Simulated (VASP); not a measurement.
Set up this calculation in VASP 6.6.1, as the native input.

- Task: single point
- Functional: PBE
- Potentials or basis: VASP PAW PBE potentials, release 64 (Ir, O, Ba_sv, Sr_sv)
- Cutoff: 520 eV
- k mesh: 3 × 3 × 3
- Occupations: gaussian, width 0.1 eV
- Spin: no spin polarisation
- Dipole correction: no
- Further INCAR settings: ALGO = Normal; EDIFF = 1e-06; NBANDS = 44

The structure of Ba2SrIrO5 (a cell with a defect) lies in POSCAR:

```
Ba2SrIrO5
1.0
    5.9749094600      0.0000003700      0.0000002600
    2.9439990600      5.1992703900      0.0000003900
    2.9439990600      1.7162018400      4.9078573600
Ir O Ba Sr
1 5 2 1
Direct
    0.5005287391      0.5037330153      0.4898617660
    0.7223131405      0.7476404710      0.2417995132
    0.2840699572      0.7224144494      0.7402211144
    0.7816242740      0.2251280580      0.3532300517
    0.2700796254      0.2686175734      0.7178068894
    0.2163814276      0.7773999178      0.3316536161
    0.2592985876      0.2388840269      0.2519559451
    0.7581351306      0.7492074708      0.7450274616
    0.0073438081     -0.0035846595      0.0066452623
```

One way to write it, as run:

INCAR

```
SYSTEM = Ba2SrIrO5
ALGO = Normal
EDIFF = 1E-6
ENCUT = 520
GGA = PE
ISIF = 2
ISMEAR = 0
LASPH = .True.
LCHARG = .False.
LREAL = .False.
LWAVE = .False.
NBANDS = 44
NELM = 100
PREC = Accurate
SIGMA = 0.1
```

KPOINTS

```
k-points
0
Gamma
  3 3 3
  0 0 0
```

Potentials or basis: VASP PAW PBE potentials, release 64 (Ir, O, Ba_sv, Sr_sv).

Run with:

```bash
$ cat potpaw_PBE.64/Ir/POTCAR potpaw_PBE.64/O/POTCAR potpaw_PBE.64/Ba_sv/POTCAR potpaw_PBE.64/Sr_sv/POTCAR > POTCAR
$ mpirun -np 1 vasp_std > vasp.out
```

It gave:

```yaml
Pressure: 6.4 GPa
Largest_force: 0.277 eV/Å
Band_gap_on_the_k_mesh: none (metal or under the smearing width)
```

Caveat: the k mesh is coarse (spacing up to 0.43 Å⁻¹), so the values aren't converged; an odd number of electrons without spin polarisation forces a metal; a magnetic or distorted state may lie lower.

Wall time 110 s on 1 thread of Intel(R) Xeon(R) Platinum 8375C CPU @ 2.90GHz (Ice Lake) (shared host), peak memory 0.37 GiB.
